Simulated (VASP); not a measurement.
# MnBr2 (P-3m1) in VASP: notebook, part 2 of 2

VASP 6.6.1.

### Step 3. Single point, r2SCAN+U, collinear spin, ferromagnetic start

POSCAR reads:

```
MnBr2
1.0
    3.8200000000      0.0000000000      0.0000000000
   -1.9100000000      3.3082170425      0.0000000000
    0.0000000000      0.0000000000      6.1900000000
Mn Br
1 2
Direct
    0.0000000000      0.0000000000      0.0000000000
    0.3333333333      0.6666666667      0.2500000000
    0.6666666667      0.3333333333      0.7500000000
```

INCAR.step1 reads:

```
SYSTEM = MnBr2
  PREC = Accurate
  ENCUT = 520
  ISMEAR = -1
  SIGMA = 0.03
  LREAL = .FALSE.
  LASPH = .TRUE.
  NELM = 150
  ISPIN = 2
  MAGMOM = 4 0 0
  LMAXMIX = 4
  LDAU = .TRUE.
  LDAUTYPE = 2
  LDAUL = 2 -1
  LDAUU = 4 0
  LDAUJ = 0 0
  NBANDS = 24
  GGA = PE
  ALGO = Normal
  EDIFF = 1E-4
  LWAVE = .TRUE.
  LCHARG = .FALSE.
```

INCAR.step2 reads:

```
SYSTEM = MnBr2
  PREC = Accurate
  ENCUT = 520
  EDIFF = 1E-6
  ISMEAR = -1
  SIGMA = 0.03
  LREAL = .FALSE.
  LASPH = .TRUE.
  NELM = 150
  ALGO = Normal
  ISIF = 2
  LWAVE = .FALSE.
  LCHARG = .FALSE.
  ISPIN = 2
  MAGMOM = 4 0 0
  LORBIT = 11
  LMAXMIX = 4
  LDAU = .TRUE.
  LDAUTYPE = 2
  LDAUL = 2 -1
  LDAUU = 4 0
  LDAUJ = 0 0
  LDAUPRINT = 1
  METAGGA = R2SCAN
  LMIXTAU = .TRUE.
  NBANDS = 24
  ISTART = 1
```

KPOINTS reads:

```
Automatic mesh
0
G
  8 8 4
  0 0 0
```

Potentials or basis: VASP PAW PBE potentials, release 64 (Mn_pv, Br).

On the command line:

```
cat potpaw_PBE.64/Mn_pv/POTCAR potpaw_PBE.64/Br/POTCAR > POTCAR
cp INCAR.step1 INCAR
mpirun -np 1 vasp_std > vasp.out
cp INCAR.step2 INCAR
mpirun -np 1 vasp_std > vasp.out
```

OUTCAR:

```text
SYSTEM = MnBr2
   PREC = Accurate
   ENCUT = 520
   EDIFF = 1E-6
   ISMEAR = -1
   LREAL = .FALSE.
   LASPH = .TRUE.
   NELM = 150
   ISIF = 2
   ISPIN = 2
   LORBIT = 11
   METAGGA = R2SCAN
   ISTART = 1

 ion  position               nearest neighbor table
   1  0.000  0.000  0.000-   2 2.69   3 2.69   3 2.69   2 2.69   3 2.69   2 2.69
   2  0.333  0.667  0.250-   1 2.69   1 2.69   1 2.69
   3  0.667  0.333  0.750-   1 2.69   1 2.69   1 2.69

  LATTYP: Found a hexagonal cell.
 ALAT       =     3.8200000000
 C/A-ratio  =     1.6204188482

[... 1555 lines left out ...]
  energy-cutoff  :      520.00
  volume of cell :       78.23
      direct lattice vectors                 reciprocal lattice vectors
     3.820000000  0.000000000  0.000000000     0.261780105  0.151138814  0.000000000
    -1.910000000  3.308217042  0.000000000     0.000000000  0.302277628  0.000000000
     0.000000000  0.000000000  6.190000000     0.000000000  0.000000000  0.161550889

 POSITION                                       TOTAL-FORCE (eV/Angst)
 -----------------------------------------------------------------------------------
      0.00000      0.00000      0.00000         0.000000     -0.000000      0.000000
     -0.00000      2.20548      1.54750        -0.000000     -0.000000     -0.052142
      1.91000      1.10274      4.64250         0.000000      0.000000      0.052142
 -----------------------------------------------------------------------------------
    total drift:                               -0.000000     -0.000000     -0.000000

  FREE ENERGIE OF THE ION-ELECTRON SYSTEM (eV)
  ---------------------------------------------------
  free  energy   TOTEN  =       -44.1805712598 eV

  energy  without entropy=      -44.1805712598  energy(sigma->0) =      -44.18057126

 total charge

# of ion       s       p       d       tot
------------------------------------------
    1        0.203   6.143   4.885  11.231
    2        1.607   3.319   0.016   4.942
    3        1.607   3.319   0.016   4.942
--------------------------------------------------
tot          3.416  12.780   4.918  21.114

 magnetization (x)

# of ion       s       p       d       tot
------------------------------------------
    1        0.035   0.026   4.598   4.659
    2        0.007   0.035   0.004   0.045
    3        0.007   0.035   0.004   0.045
--------------------------------------------------
tot          0.049   0.096   4.606   4.750
```

OUTCAR.step1:

```text
SYSTEM = MnBr2
   PREC = Accurate
   ENCUT = 520
   ISMEAR = -1
   LREAL = .FALSE.
   LASPH = .TRUE.
[... 1545 lines left out ...]
      0.00000      0.00000      0.00000         0.000000      0.000000      0.000000
     -0.00000      2.20548      1.54750        -0.000000      0.000000     -0.023595
      1.91000      1.10274      4.64250        -0.000000     -0.000000      0.023595
 -----------------------------------------------------------------------------------
    total drift:                               -0.000000     -0.000000     -0.000000

  FREE ENERGIE OF THE ION-ELECTRON SYSTEM (eV)
  ---------------------------------------------------
  free  energy   TOTEN  =       -13.6413172669 eV

  energy  without entropy=      -13.6413172669  energy(sigma->0) =      -13.64131727
```

Run time: 5.6 min. Hardware: 1 thread of Intel Xeon Platinum 8488C (Sapphire Rapids), shared host; peak memory 0.29 GiB.

Results:

| Item | Value |
| --- | --- |
| Free energy | -44.1806 eV |
| Pressure | 2.0 GPa |
| Largest force | 0.052 eV/Å |
| Band gap on the k mesh | 4.08 eV (least direct gap 4.23 eV) |
| Net moment | 5.00 μB per cell |
| Site moments | Mn +4.66; Br +0.04 μB |
| Valence electrons inside the program's atomic spheres | Mn 11.23; Br 4.94 |

Forces on the atoms (eV/Å):
```
Mn   0.000  0.000  0.000
Br   0.000  0.000 -0.052
Br   0.000  0.000  0.052
```

Stress tensor (GPa, compression positive):
```
2.28 0.00 0.00
0.00 2.28 0.00
0.00 0.00 1.38
```

Levels at points of the mesh, in eV from the valence-band top:
Spin up:
```csv
k point,band 12,band 13,band 14,band 15,band 16,band 17,band 18,band 19,band 20,band 21
"(0.00, 0.00, 0.00)",-0.75,-0.75,-0.61,-0.14,-0.14,4.08,5.93,9.08,9.08,10.99
"(0.50, 0.00, 0.00)",-3.09,-2.50,-1.98,-0.59,-0.12,5.24,6.61,7.61,9.05,9.80
"(0.00, 0.00, 0.50)",-2.14,-0.88,-0.88,0.00,0.00,5.48,5.98,8.87,8.87,10.24
"(0.50, 0.00, 0.50)",-3.17,-1.75,-1.66,-0.44,-0.42,4.92,6.25,8.12,8.53,9.95
```
Spin down:
```
           k point  band 9  band 10  band 11  band 12  band 13  band 14
(0.00, 0.00, 0.00)   -0.66    -0.66    -0.52     4.91     5.02     5.02
(0.50, 0.00, 0.00)   -1.86    -1.70    -1.38     4.17     5.67     5.72
(0.00, 0.00, 0.50)   -1.34    -0.79    -0.79     4.94     4.99     4.99
(0.50, 0.00, 0.50)   -1.63    -1.62    -1.54     4.29     5.68     5.71
```

Eigenvalues of the final occupation matrices:
```csv
site,spin,trace,eigenvalues
site 1 d,1,4.75,0.94 0.94 0.94 0.96 0.96
site 1 d,2,0.15,0.01 0.01 0.01 0.06 0.06
```

Caveat: the PAW data sets were made with another functional, which shifts forces and pressure a little.
